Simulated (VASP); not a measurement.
# RbBr (Fm-3m) in VASP: vibrations by perturbation theory with RPBE

Aim: the vibrations by perturbation theory of RbBr with RPBE.

Program: VASP 6.6.1. These are calculated values, not measurements. Logs are shortened: lines on timing, memory, paths and dates and some standing lists are left out, and cuts for length are marked.

### Step 1. The cell of the first run

The structure is cubic, space group Fm-3m (No. 225). Conventional cell: a = 7.254 Å, b = 7.254 Å, c = 7.254 Å, α = 90.00°, β = 90.00°, γ = 90.00°. Within 4.8 Å of Rb (site symmetry m-3m) lie 6 Br at 3.63 Å. Br (site symmetry m-3m) has 6 Rb at 3.63 Å within 4.8 Å.

### Step 2. Vibrations by perturbation theory, RPBE

Contents of INCAR:

```
SYSTEM = RbBr
ALGO = Normal
EDIFF = 1E-8
ENCUT = 520
GGA = RP
IBRION = 8
ISIF = 2
ISMEAR = 0
LASPH = .True.
LCHARG = .False.
LREAL = .False.
LWAVE = .False.
NELM = 100
NSW = 1
PREC = Accurate
SIGMA = 0.01
```

Contents of KPOINTS:

```
k-points
0
Gamma
  8 8 8
  0 0 0
```

Contents of POSCAR:

```
RbBr
1.0
    0.0000000000      3.6268711893      3.6268711893
    3.6268711893      0.0000000000      3.6268711893
    3.6268711893      3.6268711893      0.0000000000
Rb Br
1 1
Direct
    0.0000000000      0.0000000000      0.0000000000
    0.5000000000      0.5000000000      0.5000000000
```

Potentials or basis: VASP PAW PBE potentials, release 64 (Rb_sv, Br).

On the command line:

```bash
> cat potpaw_PBE.64/Rb_sv/POTCAR potpaw_PBE.64/Br/POTCAR > POTCAR
> mpirun -np 1 vasp_std > vasp.out
```

OUTCAR:

```text
SYSTEM = RbBr
   EDIFF = 1E-8
   ENCUT = 520
   GGA = RP
   IBRION = 8
   ISIF = 2
   ISMEAR = 0
   LASPH = .True.
   LREAL = .False.
   NELM = 100
   NSW = 1
   PREC = Accurate

 ion  position               nearest neighbor table
   1  0.000  0.000  0.000-   2 3.63   2 3.63   2 3.63   2 3.63   2 3.63   2 3.63
   2  0.500  0.500  0.500-   1 3.63   1 3.63   1 3.63   1 3.63   1 3.63   1 3.63

  LATTYP: Found a face centered cubic cell.
 ALAT       =     7.2537423786

  Lattice vectors:

 A1 = (   0.0000000000,   3.6268711893,   3.6268711893)
 A2 = (   3.6268711893,   0.0000000000,   3.6268711893)
 A3 = (   3.6268711893,   3.6268711893,   0.0000000000)

Analysis of symmetry for initial positions (statically):
=====================================================================
 Subroutine PRICEL returns:
 Original cell was already a primitive cell.

 Routine SETGRP: Setting up the symmetry group for a
 face centered cubic supercell.

 Subroutine GETGRP returns: Found 48 space group operations
 (whereof 48 operations were pure point group operations)
 out of a pool of 48 trial point group operations.

The static configuration has the point symmetry O_h .

Analysis of symmetry for dynamics (positions and initial velocities):
=====================================================================
 Subroutine PRICEL returns:
 Original cell was already a primitive cell.

 Routine SETGRP: Setting up the symmetry group for a
 face centered cubic supercell.

 Subroutine GETGRP returns: Found 48 space group operations
 (whereof 48 operations were pure point group operations)
 out of a pool of 48 trial point group operations.

The dynamic configuration has the point symmetry O_h .

 Subroutine INISYM returns: Found 48 space group operations
 (whereof 48 operations are pure point group operations),
 and found     1 'primitive' translations

----------------------------------------------------------------------------------------

                                     Primitive cell

  volume of cell :      95.4171

  direct lattice vectors                    reciprocal lattice vectors
     0.000000000  3.626871189  3.626871189    -0.137859873  0.137859873  0.137859873
     3.626871189  0.000000000  3.626871189     0.137859873 -0.137859873  0.137859873
     3.626871189  3.626871189  0.000000000     0.137859873  0.137859873 -0.137859873

  length of vectors
     5.129170425  5.129170425  5.129170425     0.238780304  0.238780304  0.238780304

  position of ions in fractional coordinates (direct lattice)
     0.000000000  0.000000000  0.000000000
     0.500000000  0.500000000  0.500000000

  ion indices of the primitive-cell ions
   primitive index   ion index
                 1           1
                 2           2

----------------------------------------------------------------------------------------

 KPOINTS: k-points

Automatic generation of k-mesh.
 Grid dimensions read from file:
 generate k-points for:    8    8    8

 Generating k-lattice:

  Cartesian coordinates                     Fractional coordinates (reciprocal lattice)
    -0.017232484  0.017232484  0.017232484     0.125000000  0.000000000  0.000000000
     0.017232484 -0.017232484  0.017232484     0.000000000  0.125000000  0.000000000
     0.017232484  0.017232484 -0.017232484     0.000000000  0.000000000  0.125000000

  Length of vectors
     0.029847538  0.029847538  0.029847538

  Shift w.r.t. Gamma in fractional coordinates (k-lattice)
     0.000000000  0.000000000  0.000000000

 Subroutine IBZKPT returns following result:
 ===========================================

 Found     29 irreducible k-points:

 Following reciprocal coordinates:
            Coordinates               Weight
  0.000000  0.000000  0.000000      1.000000
  0.125000  0.000000  0.000000      8.000000
  0.250000  0.000000  0.000000      8.000000
  0.375000  0.000000  0.000000      8.000000
  0.500000  0.000000  0.000000      4.000000
  0.125000  0.125000  0.000000      6.000000
[... 16 lines left out ...]
  0.500000  0.250000  0.125000     48.000000
 -0.375000  0.250000  0.125000     24.000000
 [... further k-points ...]
   k-points           NKPTS =     29   k-points in BZ     NKDIM =     29   number of bands    NBANDS=     12
   number of dos      NEDOS =    301   number of ions     NIONS =      2
   total plane-waves  NPLWV =  64000
   dimension x,y,z NGX =    40 NGY =   40 NGZ =   40
   dimension x,y,z NGXF=    80 NGYF=   80 NGZF=   80
   ions per type =               1   1
[... 15 lines left out ...]
   NSW    =      1    number of steps for IOM
   IBRION =      8    ionic relax: 0-MD 1-quasi-New 2-CG
   NFREE  =      0    steps in history (QN), initial steepest desc. (CG)
   ISIF   =      2    stress and relaxation
   ISYM   =      2    0-nonsym 1-usesym 2-fastsym
   POTIM  = 0.5000    time-step for ionic-motion
   TEBEG  =    0.0;   TEEND  =   0.0 temperature during run
   PSTRESS=    0.0 pullay stress
   NELECT =      16.0000    total number of electrons
   NUPDOWN=      -1.0000    fix difference up-down
   EMIN   =  10.00;   EMAX   =-10.00  energy-range for DOS
   EFERMI =   0.00;   METHOD = LEGACY
   ISMEAR =     0;   SIGMA  =   0.01  broadening in eV -4-tet -1-fermi 0-gaus
   EFERMI_NEDOS =   21; number of points for ismear=-14 and -15
   IALGO  =     38    algorithm
   IMIX   =      4    mixing-type and parameters
     AMIX     =   0.40;   BMIX     =  1.00
     AMIX_MAG =   1.60;   BMIX_MAG =  1.00
  volume/ion in A,a.u.               =      47.71       321.95
  Fermi-wavevector in a.u.,A,eV,Ry     =   0.902761  1.705971 11.088436  0.814977
  Thomas-Fermi vector in A             =   2.026004
   LORBIT       =      0    0 simple, 1 ext, 2 COOP (PROOUT), +10 PAW based schemes
   GGA     = RP    functional components
   LHFCALC =     F    Hartree Fock is set to
   AEXX    =    0.0000 exact exchange contribution
   IVDW    =     0    specifies the selected vdW correction
   LEPSILON=     F    determine dielectric tensor
   LRPA    =     F    only Hartree local field effects (RPA)
 non-spin polarized calculation
 Gauss-broadening in eV      SIGMA  =   0.01
  energy-cutoff  :      520.00
  volume of cell :       95.42
 maximum number of plane-waves:      2637
 NGX is ok and might be reduce to    40
   NGX = 19   NGY = 19   NGZ = 19

--------------------------------------- Ionic step        1  -------------------------------------------

 number of electron      15.9999999 magnetization

 Free energy of the ion-electron system (eV)
  ---------------------------------------------------
  ext. energy  EPLUGINS =         0.00000000
  ---------------------------------------------------
  free energy    TOTEN  =        -5.82311950 eV

  energy without entropy =       -5.82311950  energy(sigma->0) =       -5.82311950

 E-fermi :  -2.0573     XC(G=0):  -6.2568

 val. band max:       -2.1787893863   @ k =   0.0000   0.0000   0.0000
 cond. band min:       2.0847647243   @ k =   0.0000   0.0000   0.0000
 fundamental gap:      4.2635541106
 Fermi energy:        -2.0572614062

 k-point     1 :       0.0000    0.0000    0.0000
  band No.  band energies     occupation
      1     -27.0404      2.00000
      2     -14.1745      2.00000
      3     -11.1106      2.00000
      4     -11.1106      2.00000
      5     -11.1106      2.00000
      6      -2.1788      2.00000
      7      -2.1788      2.00000
      8      -2.1788      2.00000
      9       2.0848      0.00000
     10       5.1807      0.00000
     11       5.1807      0.00000
     12       5.1807      0.00000
[... 331 lines left out ...]
 k-point    24 :      -0.3750    0.2500    0.1250
  band No.  band energies     occupation
      1     -27.0364      2.00000
      2     -14.1734      2.00000
      3     -11.1430      2.00000
      4     -11.1368      2.00000
      5     -11.1042      2.00000
      6      -2.7225      2.00000
      7      -2.4301      2.00000
      8      -2.3981      2.00000
      9       4.6887      0.00000
     10       5.0537      0.00000
     11       6.1781      0.00000
     12       6.3873      0.00000

 [... further k-points ...]

------------------------ aborting loop because EDIFF is reached ----------------------------------------

  FORCE on cell =-STRESS in cart. coord.  units (eV):
  Direction    XX          YY          ZZ          XY          YZ          ZX
  --------------------------------------------------------------------------------------
  -------------------------------------------------------------------------------------
  Total        0.0066632      0.0066632      0.0066632      0.0000000     -0.0000000      0.0000000
  in kB        0.1118838      0.1118838      0.1118838      0.0000000     -0.0000000      0.0000000
  external PRESSURE =       0.1118838 kB  Pullay stress =       0.0000000 kB

 VOLUME and BASIS-vectors are now :
 -----------------------------------------------------------------------------
  energy-cutoff  :      520.00
  volume of cell :       95.42
      direct lattice vectors                 reciprocal lattice vectors
     0.000000000  3.626871189  3.626871189    -0.137859873  0.137859873  0.137859873
     3.626871189  0.000000000  3.626871189     0.137859873 -0.137859873  0.137859873
     3.626871189  3.626871189  0.000000000     0.137859873  0.137859873 -0.137859873

 POSITION                                       TOTAL-FORCE (eV/Angst)
 -----------------------------------------------------------------------------------
      0.00000      0.00000      0.00000        -0.000000      0.000000     -0.000000
      3.62687      3.62687      3.62687         0.000000     -0.000000      0.000000
 -----------------------------------------------------------------------------------
    total drift:                                0.000000     -0.000000      0.000000

  FREE ENERGIE OF THE ION-ELECTRON SYSTEM (eV)
  ---------------------------------------------------
  free  energy   TOTEN  =        -5.8231195021 eV

  energy  without entropy=       -5.8231195021  energy(sigma->0) =       -5.82311950

[... ionic steps 2 to 3 ...]

--------------------------------------- Ionic step        4  -------------------------------------------

------------------------ aborting loop because EDIFF is reached ----------------------------------------

[... ionic steps 5 to 6 ...]

--------------------------------------- Ionic step        7  -------------------------------------------

 Free energy of the ion-electron system (eV)
  ---------------------------------------------------
  ---------------------------------------------------
  free energy    TOTEN  =        -0.14737038 eV

  energy without entropy =       -0.14737038

------------------------ aborting loop because EDIFF is reached ----------------------------------------

 INTERNAL STRAIN TENSOR  FOR ION    2  DIRECTION 1   (eV/Angst):
 -----------------------------------------------------------------------------
    -0.00413 -0.00000  0.00000
     0.00000  0.00199  0.00000
     0.00000  0.00000  0.00199

 INTERNAL STRAIN TENSOR FOR ION    2 for displacements in x,y,z  (eV/Angst):
          X           Y           Z          XY          YZ          ZX
  --------------------------------------------------------------------------------
  x     0.00000     0.00000     0.00000     0.00000     0.00000     0.00000
  y     0.00000     0.00000     0.00000     0.00000     0.00000     0.00000
  z     0.00000     0.00000     0.00000     0.00000     0.00000     0.00000

 SECOND DERIVATIVES (NOT SYMMETRIZED)
 ------------------------------------
               1X          1Y          1Z          2X          2Y          2Z
  1X    -0.589908    0.000000    0.000000    0.589908    0.000000    0.000000
  1Y     0.000000   -0.589908    0.000000    0.000000    0.589908    0.000000
  1Z     0.000000    0.000000   -0.589908    0.000000    0.000000    0.589908
  2X     0.583997    0.000000    0.000000   -0.583997    0.000000    0.000000
  2Y     0.000000    0.583997    0.000000    0.000000   -0.583997    0.000000
  2Z     0.000000    0.000000    0.583997    0.000000    0.000000   -0.583997

 Eigenvectors and eigenvalues of the dynamical matrix
 ----------------------------------------------------

   1 f  =    1.863638 THz    11.709586 2PiTHz   62.164287 cm-1     7.707386 meV
             X         Y         Z           dx          dy          dz
      0.000000  0.000000  0.000000     0.577462   -0.390167    0.000000
      3.626871  3.626871  3.626871    -0.594229    0.401496    0.000000
[... 21 lines left out ...]
   6 f/i=    0.004690 THz     0.029470 2PiTHz    0.156451 cm-1     0.019397 meV
             X         Y         Z           dx          dy          dz
      0.000000  0.000000  0.000000    -0.682201    0.218632    0.033304
      3.626871  3.626871  3.626871    -0.662952    0.212463    0.032364

--------------------------------------------------------------------------------------------------------

 ELASTIC MODULI CONTR FROM IONIC RELAXATION (kBar)
 Direction    XX          YY          ZZ          XY          YZ          ZX
 --------------------------------------------------------------------------------
 XX           0.0000      0.0000      0.0000      0.0000      0.0000      0.0000
 YY           0.0000      0.0000      0.0000      0.0000      0.0000      0.0000
 ZZ           0.0000      0.0000      0.0000      0.0000      0.0000      0.0000
 XY           0.0000      0.0000      0.0000      0.0000      0.0000      0.0000
 YZ           0.0000      0.0000      0.0000      0.0000      0.0000      0.0000
 ZX           0.0000      0.0000      0.0000      0.0000      0.0000      0.0000
 --------------------------------------------------------------------------------
```

Run time: 4.3 min. Hardware: 1 thread of AMD EPYC 9R45 (Zen 5), shared host; peak memory 0.36 GiB.

Results:

| Property | Result |
| --- | --- |
| Highest phonon frequency at Γ, LO-TO splitting left out | 62 cm⁻¹ |

Phonon frequencies in cm⁻¹ (negative: imaginary):
| q point | frequencies |
| --- | --- |
| (0.000, 0.000, 0.000) | 0 0 0 62 62 62 |

Caveat: the PAW data sets were made with another functional, which shifts forces and pressure a little.
